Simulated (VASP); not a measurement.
A run of VASP 6.6.1:

Contents of INCAR:

```
SYSTEM = Ti2AlC
  ALGO = Normal
  CLL = 0
  CLN = 1
  CLNT = 1
  CLZ = 1
  EDIFF = 1E-6
  ENCUT = 520
  GGA = PS
  ICORELEVEL = 2
  ISIF = 2
  ISMEAR = 1
  KPAR = 4
  LASPH = .True.
  LCHARG = .False.
  LREAL = .False.
  LWAVE = .False.
  NELECT = 63.0
  NELM = 100
  PREC = Accurate
  SIGMA = 0.1
```

The input KPOINTS:

```
k-points
0
Gamma
  6 6 2
  0 0 0
```

POSCAR

```
Ti2AlC
1.0
    3.0574483750      0.0000000000      0.0000000000
   -1.5287241880      2.6478279640      0.0000000000
    0.0000000000      0.0000000000     13.6859801900
C C Ti Al
1 1 4 2
Direct
    0.0000000000      0.0000000000      0.0000000000
    0.0000000000      0.0000000000      0.5000000000
    0.3333333300      0.6666666700      0.0840131100
    0.6666666700      0.3333333300      0.5840131100
    0.6666666700      0.3333333300      0.9159868900
    0.3333333300      0.6666666700      0.4159868900
    0.3333333300      0.6666666700      0.7500000000
    0.6666666700      0.3333333300      0.2500000000
```

Potentials or basis: VASP PAW PBE potentials, release 64 (C, Ti_sv, Al).

Command:

```sh
$ cat potpaw_PBE.64/C/POTCAR potpaw_PBE.64/C/POTCAR potpaw_PBE.64/Ti_sv/POTCAR potpaw_PBE.64/Al/POTCAR > POTCAR
$ mpirun -np 4 vasp_std > vasp.out
```

Hardware: 4 MPI ranks on Intel(R) Xeon(R) Platinum 8259CL CPU @ 2.50GHz (Skylake/Cascade Lake) (shared host).

Problem. How long does it take, and how much memory?

Solution. Wall time 23 s on 4 MPI ranks on Intel(R) Xeon(R) Platinum 8259CL CPU @ 2.50GHz (Skylake/Cascade Lake) (shared host), peak memory 0.27 GiB a rank. Counts: scf iterations 17, k points 14.
